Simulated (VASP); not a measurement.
# AgB2 (P6/mmm) in VASP: a series of runs, part 3 of 3

VASP 6.6.1.

## 6. Single point, r2SCAN

INCAR reads:

```
SYSTEM = AgB2
PREC = Accurate
ENCUT = 900
EDIFF = 1E-6
ISMEAR = 0
SIGMA = 0.05
LREAL = .False.
LASPH = .True.
NELM = 100
ALGO = Normal
ISIF = 2
LWAVE = .False.
LCHARG = .False.
METAGGA = R2SCAN
LMIXTAU = .True.
ADDGRID = .False.
```

KPOINTS reads:

```
regular mesh
0
Gamma
  4 4 3
  0 0 0
```

POSCAR reads:

```
AgB2
1.0
    3.0000000000      0.0000000000      0.0000000000
   -1.5000000000      2.5980762114      0.0000000000
    0.0000000000      0.0000000000      3.2400000000
Ag B
1 2
Direct
    0.0000000000      0.0000000000      0.0000000000
    0.6666666667      0.3333333333      0.5000000000
    0.3333333333      0.6666666667      0.5000000000
```

Potentials or basis: VASP PAW PBE potentials, release 64 (Ag, B).

Started as:

```bash
cat potpaw_PBE.64/Ag/POTCAR potpaw_PBE.64/B/POTCAR > POTCAR
mpirun -np 1 vasp_std > vasp.out
```

OUTCAR:

```text
SYSTEM = AgB2
   PREC = Accurate
   ENCUT = 900
   EDIFF = 1E-6
   ISMEAR = 0
   LREAL = .False.
   LASPH = .True.
   NELM = 100
   ISIF = 2
   METAGGA = R2SCAN

 Found      8 irreducible k-points:

 Following reciprocal coordinates:
            Coordinates               Weight
  0.000000  0.000000  0.000000      1.000000
  0.250000 -0.000000  0.000000      6.000000
  0.500000 -0.000000  0.000000      3.000000
  0.250000  0.250000  0.000000      6.000000
  0.000000  0.000000  0.333333      2.000000
  0.250000 -0.000000  0.333333     12.000000
   k-points           NKPTS =      8   k-points in BZ     NKDIM =      8   number of bands    NBANDS=     12
   number of dos      NEDOS =    301   number of ions     NIONS =      3
   total plane-waves  NPLWV =  28800
   dimension x,y,z NGX =    30 NGY =   30 NGZ =   32
   dimension x,y,z NGXF=    60 NGYF=   60 NGZF=   64
   ions per type =               1   2
   NGX,Y,Z   is equivalent  to a cutoff of  16.62, 16.62, 16.42 a.u.
   NGXF,Y,Z  is equivalent  to a cutoff of  33.25, 33.25, 32.84 a.u.
 SYSTEM =  AgB2
   PREC   = accura    normal or accurate (medium, high low for compatibility)
   ISTART =      0    job   : 0-new  1-cont  2-samecut
   ICHARG =      2    charge: 1-file 2-atom 10-const
   ISPIN  =      1    spin polarized calculation?
   LNONCOLLINEAR =      F non collinear calculations
   LSORBIT =      F    spin-orbit coupling
   LASPH  =      T    aspherical Exc in radial PAW
   ENCUT  =  900.0 eV  66.15 Ry    8.13 a.u.   7.34  7.34  7.93*2*pi/ulx,y,z
   NELM   =    100;   NELMIN=  2; NELMDL= -5     # of ELM steps
   EDIFF  = 0.1E-05   stopping-criterion for ELM
   LREAL  =      F    real-space projection
   EDIFFG = 0.1E-04   stopping-criterion for IOM
   NSW    =      0    number of steps for IOM
   IBRION =     -1    ionic relax: 0-MD 1-quasi-New 2-CG
   NFREE  =      0    steps in history (QN), initial steepest desc. (CG)
   ISIF   =      2    stress and relaxation
   ISYM   =      2    0-nonsym 1-usesym 2-fastsym
   POTIM  = 0.5000    time-step for ionic-motion
   TEBEG  =    0.0;   TEEND  =   0.0 temperature during run
   PSTRESS=    0.0 pullay stress
   NELECT =      17.0000    total number of electrons
   NUPDOWN=      -1.0000    fix difference up-down
   EMIN   =  10.00;   EMAX   =-10.00  energy-range for DOS
   EFERMI =   0.00;   METHOD = LEGACY
   ISMEAR =     0;   SIGMA  =   0.05  broadening in eV -4-tet -1-fermi 0-gaus
   EFERMI_NEDOS =   21; number of points for ismear=-14 and -15
   IALGO  =     38    algorithm
[... 24 lines left out ...]
  ---------------------------------------------------
  ext. energy  EPLUGINS =         0.00000000
  ---------------------------------------------------
  free energy    TOTEN  =       -32.99994513 eV

  energy without entropy =      -32.99272615  energy(sigma->0) =      -32.99633564

 E-fermi :  10.4518     XC(G=0): -14.2709

 val. band max:       10.4309900816   @ k =   0.2500  -0.0000   0.3333
 cond. band min:      10.5057392057   @ k =   0.5000  -0.0000   0.3333
 fundamental gap:      0.0747491241
 Fermi energy:        10.4518133857

 k-point     1 :       0.0000    0.0000    0.0000
  band No.  band energies     occupation
      1      -4.5302      2.00000
      2       3.3959      2.00000
      3       3.8218      2.00000
      4       3.8218      2.00000
      5       5.4653      2.00000
      6       5.4653      2.00000
      7       7.2845      2.00000
      8      11.7026      0.00000
      9      11.7026      0.00000
     10      16.4916      0.00000
     11      16.4916      0.00000
     12      16.7919      0.00000
[... 61 lines left out ...]
 k-point     6 :       0.2500   -0.0000    0.3333
  band No.  band energies     occupation
      1      -2.2997      2.00000
      2       2.3639      2.00000
      3       3.6825      2.00000
      4       3.9957      2.00000
      5       4.0665      2.00000
      6       5.1434      2.00000
      7       6.5672      2.00000
      8       9.3822      2.00000
      9      10.4310      1.44412
     10      16.3271      0.00000
     11      17.8555      0.00000
     12      21.7679      0.00000

 [... further k-points ...]

------------------------ aborting loop because EDIFF is reached ----------------------------------------

  FORCE on cell =-STRESS in cart. coord.  units (eV):
  Direction    XX          YY          ZZ          XY          YZ          ZX
  --------------------------------------------------------------------------------------
  -------------------------------------------------------------------------------------
  Total        6.1329666      6.1329666     13.3938675      0.0000000     -0.0000000      0.0000000
  in kB      389.1016119    389.1016119    849.7641972      0.0000000     -0.0000000      0.0000000
  external PRESSURE =     542.6558070 kB  Pullay stress =       0.0000000 kB

 VOLUME and BASIS-vectors are now :
 -----------------------------------------------------------------------------
  energy-cutoff  :      900.00
  volume of cell :       25.25
      direct lattice vectors                 reciprocal lattice vectors
     3.000000000  0.000000000  0.000000000     0.333333333  0.192450090  0.000000000
    -1.500000000  2.598076211  0.000000000     0.000000000  0.384900179  0.000000000
     0.000000000  0.000000000  3.240000000     0.000000000  0.000000000  0.308641975

 POSITION                                       TOTAL-FORCE (eV/Angst)
 -----------------------------------------------------------------------------------
      0.00000      0.00000      0.00000        -0.000000      0.000000      0.000000
      1.50000      0.86603      1.62000        -0.000000      0.000000      0.000000
     -0.00000      1.73205      1.62000         0.000000      0.000000      0.000000
 -----------------------------------------------------------------------------------
    total drift:                                0.000000     -0.000000      0.000000

  FREE ENERGIE OF THE ION-ELECTRON SYSTEM (eV)
  ---------------------------------------------------
  free  energy   TOTEN  =       -32.9999451330 eV

  energy  without entropy=      -32.9927261487  energy(sigma->0) =      -32.99633564
```

Run time: 16 s. Hardware: 1 thread of Intel Xeon 6975P-C (Granite Rapids), shared host; peak memory 0.18 GiB.

The run converged, but some of its settings lie outside the range that counts as converged, so its numbers aren't taken as properties of the crystal.

Results:

```
Free energy            : -32.9999 eV
Pressure               : 54.3 GPa
Band gap on the k mesh : none (metal or under the smearing width)
```

Caveat: the k mesh is coarse (spacing up to 0.65 Å⁻¹), so the values aren't converged; the pressure on the cell as given is tens of GPa; the PAW data sets were made with another functional, which shifts forces and pressure a little.
